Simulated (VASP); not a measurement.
# Cl-terminated Ge(111): relaxation, ionisation energy and affinity

Where do the bulk band edges lie against the vacuum outside Cl-terminated Ge(111)?

Program: VASP 6.6.1. Level of theory: PBE; plane waves and PAW (Ge), in the first sound run; inputs show where later runs differ. Results are calculated unless marked as measured.

**What experiment says.**

For Ge, diamond (bulk Ge, quoted experimental value), “Highly heterogeneous epitaxy of flexoelectric BaTiO3-δ membrane on Ge” (2022, pmc:9151678) quotes earlier work: lattice constant a (conventional cubic cell) 5.658 Å [literature experimental value quoted without reference in the paper's DFT methods].

## 1. Starting point

Symmetry: Fd-3m, No. 227, cubic system. Conventional cell: a = 5.660 Å, b = 5.660 Å, c = 5.660 Å, α = 90.00°, β = 90.00°, γ = 90.00°. Nearest to Ge lie 4 Ge at 2.45 Å.

## 2. Relaxing the bulk crystal

The later steps need the crystal at this functional's own lattice; a raised cutoff keeps the stress reliable while the cell changes.

INCAR

```
SYSTEM = Ge
PREC = Accurate
ENCUT = 350
EDIFF = 1E-06
NELM = 120
ISMEAR = 0
SIGMA = 0.03
LREAL = .FALSE.
ALGO = Normal
GGA = PE
NBANDS = 10
LORBIT = 11
LWAVE = .FALSE.
LCHARG = .FALSE.
KPAR = 4
IBRION = 2
NSW = 40
ISIF = 3
EDIFFG = -0.02
POTIM = 0.4
```

POSCAR

```
Ge
1.0
    0.0000000000      2.8300000000      2.8300000000
    2.8300000000      0.0000000000      2.8300000000
    2.8300000000      2.8300000000      0.0000000000
Ge
2
Direct
    0.0000000000      0.0000000000      0.0000000000
    0.2500000000      0.2500000000      0.2500000000
```

KPOINTS

```
Automatic mesh
0
Gamma
6 6 6
0 0 0
```

PAW data sets: Ge (PBE family, release 64).

The run is started by

```
$ mpirun -np 4 vasp_std
```

Log:

```text
[banner, memory and clock lines left out]
running    4 mpi-ranks, on    1 nodes
 distrk:  each k-point on    1 cores,    4 groups
 distr:  one band on    1 cores,    1 groups

 POSCAR found type information on POSCAR Ge
 POSCAR found :  1 types and       2 ions
 LDA part: xc-table for (Slater+PW92), standard interpolation
 POSCAR, INCAR and KPOINTS ok, starting setup
 FFT: planning ... GRIDC
 FFT: planning ... GRID_SOFT
 FFT: planning ... GRID
 WAVECAR not read
 entering main loop
       N       E                     dE             d eps       ncg     rms          rms(c)
DAV:   1     0.994513454065E+01    0.99451E+01   -0.28440E+03   320   0.500E+02
DAV:   2    -0.840887389830E+01   -0.18354E+02   -0.17360E+02   438   0.774E+01
DAV:   3    -0.899424960174E+01   -0.58538E+00   -0.58409E+00   390   0.134E+01
DAV:   4    -0.899600852476E+01   -0.17589E-02   -0.17588E-02   374   0.838E-01
DAV:   5    -0.899601142367E+01   -0.28989E-05   -0.28993E-05   396   0.356E-02    0.308E+00
DAV:   6    -0.892843885363E+01    0.67573E-01   -0.31402E-02   356   0.890E-01    0.189E+00
DAV:   7    -0.889823873734E+01    0.30200E-01   -0.65108E-02   342   0.133E+00    0.126E-01
DAV:   8    -0.889945820647E+01   -0.12195E-02   -0.19693E-03   340   0.230E-01    0.304E-02
DAV:   9    -0.889963497513E+01   -0.17677E-03   -0.17448E-04   396   0.781E-02    0.182E-02
DAV:  10    -0.889964239004E+01   -0.74149E-05   -0.24487E-05   352   0.303E-02    0.606E-03
DAV:  11    -0.889964307045E+01   -0.68041E-06   -0.41950E-07   352   0.348E-03
   1 F= -.88996431E+01 E0= -.88995740E+01  d E =-.889964E+01
 curvature:   0.00 expect dE= 0.000E+00 dE for cont linesearch  0.000E+00
 trial: gam= 0.00000 g(F)=  0.236E-47 g(S)=  0.876E-01 ort = 0.000E+00 (trialstep = 0.100E+01)
 search vector abs. value=  0.876E-01
 bond charge predicted
       N       E                     dE             d eps       ncg     rms          rms(c)
DAV:   1    -0.897803375085E+01   -0.78391E-01   -0.11933E+00   336   0.491E+00    0.836E-01
DAV:   2    -0.895349471024E+01    0.24539E-01   -0.20809E-02   330   0.924E-01    0.473E-01
DAV:   3    -0.894062802062E+01    0.12867E-01   -0.25202E-02   328   0.709E-01    0.108E-01
DAV:   4    -0.894066866713E+01   -0.40647E-04   -0.25354E-04   346   0.102E-01    0.601E-02
DAV:   5    -0.894068273914E+01   -0.14072E-04   -0.30176E-05   358   0.336E-02    0.535E-03
DAV:   6    -0.894068452658E+01   -0.17874E-05   -0.89749E-07   376   0.604E-03    0.215E-03
DAV:   7    -0.894068538373E+01   -0.85715E-06   -0.53908E-07   314   0.422E-03
   2 F= -.89406854E+01 E0= -.89404910E+01  d E =-.410423E-01
 trial-energy change:   -0.041042  1 .order   -0.042099   -0.087588    0.003391
 step:   0.9601(harm=  0.9627)  dis= 0.00000  next Energy=    -8.940753 (dE=-0.411E-01)
 bond charge predicted
       N       E                     dE             d eps       ncg     rms          rms(c)
DAV:   1    -0.894081009631E+01   -0.12557E-03   -0.18667E-03   334   0.201E-01    0.331E-02
DAV:   2    -0.894077423664E+01    0.35860E-04   -0.31432E-05   338   0.360E-02    0.188E-02
DAV:   3    -0.894075700002E+01    0.17237E-04   -0.39354E-05   330   0.280E-02    0.447E-03
DAV:   4    -0.894075686395E+01    0.13607E-06   -0.38026E-07   232   0.407E-03
   3 F= -.89407569E+01 E0= -.89405470E+01  d E =-.411138E-01
 curvature:  -0.48 expect dE=-0.616E-07 dE for cont linesearch -0.616E-07
 trial: gam= 0.00000 g(F)=  0.847E-47 g(S)=  0.129E-06 ort =-0.106E-03 (trialstep = 0.992E+00)
 search vector abs. value=  0.129E-06
 reached required accuracy - stopping structural energy minimisation
```

Elapsed: 3 s, on 4 MPI ranks of AMD EPYC 7R43, shared host; peak memory 0.39 GiB.

Lines that name or quote the potential files are left out of all logs, and their timing lines are given in words.

From OUTCAR (step 2):

```text
ion  position               nearest neighbor table
   1  0.000  0.000  0.000-   2 2.45   2 2.45   2 2.45   2 2.45
   2  0.250  0.250  0.250-   1 2.45   1 2.45   1 2.45   1 2.45

  LATTYP: Found a face centered cubic cell.
 ALAT       =     5.6600000000

 Subroutine GETGRP returns: Found 48 space group operations
 (whereof 24 operations were pure point group operations)

The static configuration has the point symmetry T_d .
 The point group associated with its full space group is O_h .

 Found     16 irreducible k-points:

   k-points           NKPTS =     16   k-points in BZ     NKDIM =     16   number of bands    NBANDS=     10

   dimension x,y,z NGX =    24 NGY =   24 NGZ =   24
   dimension x,y,z NGXF=    48 NGYF=   48 NGZF=   48

   ENCUT  =  350.0 eV  25.72 Ry    5.07 a.u.   6.11  6.11  6.11*2*pi/ulx,y,z

   NELECT =       8.0000    total number of electrons

 k-points in reciprocal lattice and weights: Automatic mesh
   0.00000000  0.00000000  0.00000000       0.005
   0.16666667  0.00000000  0.00000000       0.037
   0.33333333  0.00000000  0.00000000       0.037
   0.50000000  0.00000000  0.00000000       0.019
   0.16666667  0.16666667  0.00000000       0.028
   0.33333333  0.16666667  0.00000000       0.111
   0.50000000  0.16666667  0.00000000       0.111
  -0.33333333  0.16666667  0.00000000       0.111
  -0.16666667  0.16666667  0.00000000       0.056
[...]
-0.33333333  0.33333333  0.16666667       0.111
  -0.33333333  0.50000000  0.16666667       0.056

 average (electrostatic) potential at core
       1 -33.5159       2 -33.5159

 E-fermi :   3.1841

 k-point     1 :       0.0000    0.0000    0.0000
  band No.  band energies     occupation
      1      -9.0643      2.00000
      2       2.6520      2.00000
      3       3.2097      0.22739
      4       3.2097      0.22739
      5       3.2097      0.22739
      6       5.7073      0.00000
      7       5.7073      0.00000
    ...

 k-point     2 :       0.1667    0.0000    0.0000
  band No.  band energies     occupation
      1      -8.7505      2.00000
      2      -0.0071      2.00000
      3       2.7281      2.00000
      4       2.7281      2.00000
      5       3.9067      0.00000
      6       6.3504      0.00000
      7       6.3504      0.00000
      8       7.0846      0.00000
      9      10.7896      0.00000
    ...

 k-point     3 :       0.3333    0.0000    0.0000
  band No.  band energies     occupation
      1      -7.8870      2.00000
      2      -2.7135      2.00000
      3       2.1240      2.00000
      4       2.1240      2.00000
      5       3.4073      0.00000
      6       6.8870      0.00000
      7       6.8870      0.00000
      8       9.8627      0.00000
      9      10.8728      0.00000
    ...

  Total       -0.0014909     -0.0014909     -0.0014909      0.0000000     -0.0000000     -0.0000000
  in kB       -0.0492523     -0.0492523     -0.0492523      0.0000000     -0.0000000     -0.0000000
  external PRESSURE =      -0.0492523 kB  Pullay stress =       0.0000000 kB

  energy-cutoff  :      350.00
  volume of cell :       48.50
      direct lattice vectors                 reciprocal lattice vectors
     0.000000000  2.894489662  2.894489662    -0.172742023  0.172742023  0.172742023
     2.894489662  0.000000000  2.894489662     0.172742023 -0.172742023  0.172742023
     2.894489662  2.894489662  0.000000000     0.172742023  0.172742023 -0.172742023

 POSITION                                       TOTAL-FORCE (eV/Angst)
 -----------------------------------------------------------------------------------
      0.00000      0.00000      0.00000        -0.000000     -0.000000      0.000000
      1.44724      1.44724      1.44724         0.000000      0.000000     -0.000000
 -----------------------------------------------------------------------------------
    total drift:                               -0.000000      0.000000      0.000000

  FREE ENERGIE OF THE ION-ELECTRON SYSTEM (eV)
  ---------------------------------------------------
  free  energy   TOTEN  =        -8.9407568639 eV

  energy  without entropy=       -8.9403371615  energy(sigma->0) =       -8.94054701

 reached required accuracy - stopping structural energy minimisation

 total charge
# of ion       s       p       d       tot
------------------------------------------
    1        1.136   1.196   0.052   2.385
    2        1.136   1.196   0.052   2.385
--------------------------------------------------
tot          2.273   2.392   0.105   4.770

[... 3 further parts left out ...]
```

CONTCAR:

```
Ge
   1.00000000000000
     0.0000000000000000    2.8944896623648804    2.8944896623648808
     2.8944896623648804    0.0000000000000000    2.8944896623648808
     2.8944896623648804    2.8944896623648804    0.0000000000000000
  Ge
     2
Direct
     0.0000000000000000    0.0000000000000000    0.0000000000000000
     0.2500000000000000    0.2500000000000000    0.2500000000000000
```

The data set Ge keeps the semicore shell frozen, which is cheaper and a little less accurate. The run keeps the 48 symmetry operations of its start, so it cannot find a distortion of lower symmetry.

Relaxation path:

```
step  energy less that of the first step (eV)  largest force (eV/Å)  pressure (GPa)  volume (Å³)
   1                                   0.0000                0.0000            4.35        45.33
   2                                  -0.0410                0.0000           -0.16        48.64
   3                                  -0.0411                0.0000            0.00        48.50
```

```
conventional cell, symmetrised  before  after  change
                         a (Å)   5.660  5.789  +2.3 %
                         b (Å)   5.660  5.789  +2.3 %
                         c (Å)   5.660  5.789  +2.3 %
              volume (Å³/atom)   22.67  24.25  +7.0 %
```

Final coordinates:

```xyz
2
Lattice="0.0000 2.8945 2.8945 2.8945 0.0000 2.8945 2.8945 2.8945 0.0000" Properties=species:S:1:pos:R:3 pbc="T T T"
Ge    0.0000    0.0000    0.0000
Ge    1.4472    1.4472    1.4472
```

Numbers from this step:

* electronic cycles: 22
* electrons: 8
* free energy (TOTEN): -8.941 eV
* energy at zero smearing: -8.941 eV
* Fermi energy: 3.184 eV

The run ended after 3 ionic steps, 0.041 eV below its first step, once forces and stress met EDIFFG = -0.02.

## 3. Relax the host again, on a new basis

The volume changed by more than 5 %, so the plane waves of the start no longer fit; a second relaxation removes that error.

INCAR, as its differences from that of step 2:

```diff
@@ -16,3 +16,3 @@
 IBRION = 2
-NSW = 40
+NSW = 30
 ISIF = 3
```

POSCAR

```
Ge
1.0
    0.0000000000      2.8944896624      2.8944896624
    2.8944896624      0.0000000000      2.8944896624
    2.8944896624      2.8944896624      0.0000000000
Ge
2
Direct
    0.0000000000      0.0000000000      0.0000000000
    0.2500000000      0.2500000000      0.2500000000
```

KPOINTS is that of step 2.

The run is started by

```
$ mpirun -np 4 vasp_std
```

Log:

```text
[... set-up lines as in an earlier step ...]
 entering main loop
       N       E                     dE             d eps       ncg     rms          rms(c)
DAV:   1     0.774613425378E+01    0.77461E+01   -0.25986E+03   320   0.482E+02
DAV:   2    -0.855775718602E+01   -0.16304E+02   -0.15919E+02   484   0.734E+01
DAV:   3    -0.901287609050E+01   -0.45512E+00   -0.45421E+00   386   0.123E+01
DAV:   4    -0.901450680379E+01   -0.16307E-02   -0.16288E-02   380   0.797E-01
DAV:   5    -0.901450905317E+01   -0.22494E-05   -0.22493E-05   374   0.317E-02    0.283E+00
DAV:   6    -0.896325534945E+01    0.51254E-01   -0.22928E-02   350   0.783E-01    0.173E+00
DAV:   7    -0.893975201312E+01    0.23503E-01   -0.49864E-02   338   0.119E+00    0.109E-01
DAV:   8    -0.894094943440E+01   -0.11974E-02   -0.16495E-03   358   0.206E-01    0.273E-02
DAV:   9    -0.894112714980E+01   -0.17772E-03   -0.17391E-04   388   0.781E-02    0.177E-02
DAV:  10    -0.894113420062E+01   -0.70508E-05   -0.25624E-05   342   0.303E-02    0.550E-03
DAV:  11    -0.894113442623E+01   -0.22561E-06   -0.49759E-07   334   0.369E-03
   1 F= -.89411344E+01 E0= -.89409247E+01  d E =-.894113E+01
 curvature:   0.00 expect dE= 0.000E+00 dE for cont linesearch  0.000E+00
 trial: gam= 0.00000 g(F)=  0.680E-49 g(S)=  0.624E-07 ort = 0.000E+00 (trialstep = 0.100E+01)
 search vector abs. value=  0.625E-07
 reached required accuracy - stopping structural energy minimisation
```

Wall time 2.2 s (4 MPI ranks); peak memory 0.48 GiB.

OUTCAR, selected parts (step 3):

```text
  LATTYP: Found a face centered cubic cell.
 ALAT       =     5.7889793248

 Found     16 irreducible k-points:

   dimension x,y,z NGX =    28 NGY =   28 NGZ =   28
   dimension x,y,z NGXF=    56 NGYF=   56 NGZF=   56

   ENCUT  =  350.0 eV  25.72 Ry    5.07 a.u.   6.24  6.24  6.24*2*pi/ulx,y,z

   NELECT =       8.0000    total number of electrons

 E-fermi :   3.1840

 k-point     1 :       0.0000    0.0000    0.0000
  band No.  band energies     occupation
      1      -9.0643      2.00000
      2       2.6519      2.00000
      3       3.2097      0.22683
      4       3.2097      0.22683
      5       3.2097      0.22683
      6       5.7074      0.00000
      7       5.7074      0.00000
    ...

 k-point     2 :       0.1667    0.0000    0.0000
  band No.  band energies     occupation
      1      -8.7506      2.00000
      2      -0.0071      2.00000
      3       2.7281      2.00000
      4       2.7281      2.00000
      5       3.9067      0.00000
      6       6.3505      0.00000
      7       6.3505      0.00000
      8       7.0845      0.00000
      9      10.7890      0.00000
    ...

  Total       -0.0010379     -0.0010379     -0.0010379      0.0000000      0.0000000     -0.0000000
  in kB       -0.0342860     -0.0342860     -0.0342860      0.0000000      0.0000000     -0.0000000
  external PRESSURE =      -0.0342860 kB  Pullay stress =       0.0000000 kB

 POSITION                                       TOTAL-FORCE (eV/Angst)
 -----------------------------------------------------------------------------------
      0.00000      0.00000      0.00000        -0.000000     -0.000000      0.000000
      1.44724      1.44724      1.44724         0.000000      0.000000     -0.000000
 -----------------------------------------------------------------------------------
    total drift:                                0.000000      0.000000     -0.000000

  FREE ENERGIE OF THE ION-ELECTRON SYSTEM (eV)
  ---------------------------------------------------
  free  energy   TOTEN  =        -8.9411344262 eV

  energy  without entropy=       -8.9407148877  energy(sigma->0) =       -8.94092466

[... 8 parts as in an earlier step ...]

[... 5 further parts left out ...]
```

CONTCAR:

```
Ge
   1.00000000000000
     0.0000000000000000    2.8944896623999998    2.8944896623999998
     2.8944896623999998    0.0000000000000000    2.8944896623999998
     2.8944896623999998    2.8944896623999998    0.0000000000000000
  Ge
     2
Direct
     0.0000000000000000    0.0000000000000000    0.0000000000000000
     0.2500000000000000    0.2500000000000000    0.2500000000000000
```

Little changed from the start: no atom moved by 0.005 Å and no cell edge by 0.1 %.

Numbers from this step:

```yaml
electronic_cycles: 11
```

The start already met the threshold, so nothing moved.

## 4. Band edges of the bulk

A static bulk run at the slab's cutoff gives the band edges and the core potentials that tie them to the slab.

INCAR

```
SYSTEM = Ge
PREC = Normal
ENCUT = 320
EDIFF = 1E-06
NELM = 120
ISMEAR = 0
SIGMA = 0.03
LREAL = .FALSE.
ALGO = Normal
GGA = PE
NBANDS = 10
LORBIT = 11
LWAVE = .FALSE.
LCHARG = .FALSE.
KPAR = 4
```

POSCAR is that of step 3.

KPOINTS

```
Automatic mesh
0
Gamma
13 13 13
0 0 0
```

The run is started by

```
$ mpirun -np 4 vasp_std
```

Log:

```text
[... set-up lines as in an earlier step ...]
 entering main loop
       N       E                     dE             d eps       ncg     rms          rms(c)
DAV:   1     0.786201675382E+01    0.78620E+01   -0.24286E+03  1688   0.442E+02
DAV:   2    -0.856396918743E+01   -0.16426E+02   -0.15491E+02  2326   0.712E+01
DAV:   3    -0.905295235384E+01   -0.48898E+00   -0.48817E+00  2028   0.125E+01
DAV:   4    -0.905454747108E+01   -0.15951E-02   -0.15950E-02  2052   0.770E-01
DAV:   5    -0.905454980499E+01   -0.23339E-05   -0.23343E-05  1964   0.300E-02    0.280E+00
DAV:   6    -0.900548810754E+01    0.49062E-01   -0.21883E-02  1836   0.761E-01    0.171E+00
DAV:   7    -0.898250587118E+01    0.22982E-01   -0.48518E-02  1882   0.117E+00    0.107E-01
DAV:   8    -0.898364738226E+01   -0.11415E-02   -0.15805E-03  1830   0.203E-01    0.268E-02
DAV:   9    -0.898380670091E+01   -0.15932E-03   -0.15270E-04  2078   0.726E-02    0.151E-02
DAV:  10    -0.898381404297E+01   -0.73421E-05   -0.23761E-05  1836   0.291E-02    0.455E-03
DAV:  11    -0.898381438157E+01   -0.33861E-06   -0.27282E-07  1770   0.287E-03
   1 F= -.89838144E+01 E0= -.89837867E+01  d E =-.553096E-04
```

Wall time 2.6 s (4 MPI ranks); peak memory 0.39 GiB; 8.1 s of CPU time.

Parts of OUTCAR (step 4):

```text
 Found     84 irreducible k-points:

   k-points           NKPTS =     84   k-points in BZ     NKDIM =     84   number of bands    NBANDS=     10

   dimension x,y,z NGX =    18 NGY =   18 NGZ =   18
   dimension x,y,z NGXF=    36 NGYF=   36 NGZF=   36

   ENCUT  =  320.0 eV  23.52 Ry    4.85 a.u.   5.97  5.97  5.97*2*pi/ulx,y,z

   NELECT =       8.0000    total number of electrons

 E-fermi :   3.1761

 k-point     1 :       0.0000    0.0000    0.0000
  band No.  band energies     occupation
      1      -9.0716      2.00000
      2       2.6426      2.00000
      3       3.2019      0.22401
      4       3.2019      0.22401
      5       3.2019      0.22399
      6       5.7025      0.00000
      7       5.7025      0.00000
    ...

 k-point     2 :       0.0769    0.0000    0.0000
  band No.  band energies     occupation
      1      -9.0041      2.00000
      2       1.5900      2.00000
      3       3.0699      2.00000
      4       3.0699      2.00000
      5       3.8171      0.00000
      6       5.8796      0.00000
      7       5.8796      0.00000
      8       5.9746      0.00000
      9       9.8119      0.00000
    ...

  Total       -0.0568242     -0.0568242     -0.0568242      0.0000000      0.0000000      0.0000000
  in kB       -1.8771454     -1.8771454     -1.8771454      0.0000000      0.0000000      0.0000000
  external PRESSURE =      -1.8771454 kB  Pullay stress =       0.0000000 kB

  energy-cutoff  :      320.00
  volume of cell :       48.50
      direct lattice vectors                 reciprocal lattice vectors
     0.000000000  2.894489662  2.894489662    -0.172742023  0.172742023  0.172742023
     2.894489662  0.000000000  2.894489662     0.172742023 -0.172742023  0.172742023
     2.894489662  2.894489662  0.000000000     0.172742023  0.172742023 -0.172742023

 POSITION                                       TOTAL-FORCE (eV/Angst)
 -----------------------------------------------------------------------------------
      0.00000      0.00000      0.00000         0.000000      0.000000      0.000000
      1.44724      1.44724      1.44724        -0.000000     -0.000000     -0.000000
 -----------------------------------------------------------------------------------
    total drift:                               -0.000000     -0.000000     -0.000000

  FREE ENERGIE OF THE ION-ELECTRON SYSTEM (eV)
  ---------------------------------------------------
  free  energy   TOTEN  =        -8.9838143816 eV

  energy  without entropy=       -8.9837590719  energy(sigma->0) =       -8.98378673

 total charge
# of ion       s       p       d       tot
------------------------------------------
    1        1.138   1.193   0.053   2.383
    2        1.138   1.193   0.053   2.383
--------------------------------------------------
tot          2.276   2.385   0.105   4.766

[... 4 parts as in an earlier step ...]

[... 6 further parts left out ...]
```

Numbers from this step:

```yaml
free_energy_toten: -8.984 eV
fermi_energy: 3.176 eV
metallic: yes
```

The run ends at a pressure of -0.19 GPa.

[end of part 1 of 3]

[Lines on the potential files, build, host, timing and source positions are cut from VASP's logs without a mark.]

[Logs are printed without paths, hosts, clocks, repeated set-up lines and the standing remarks that a program may print on its own settings, such as how far it seeks lower states.]

[Hosts, paths, dates, database ids (printed as entryN), source tags and the programs' standing remarks are cut or masked in the printed files.]

[Runs that stopped without an error message from VASP are left out.]

[In band tables of VASP the shares of atoms and orbitals are scaled to a sum of 1 inside the atoms' spheres.]
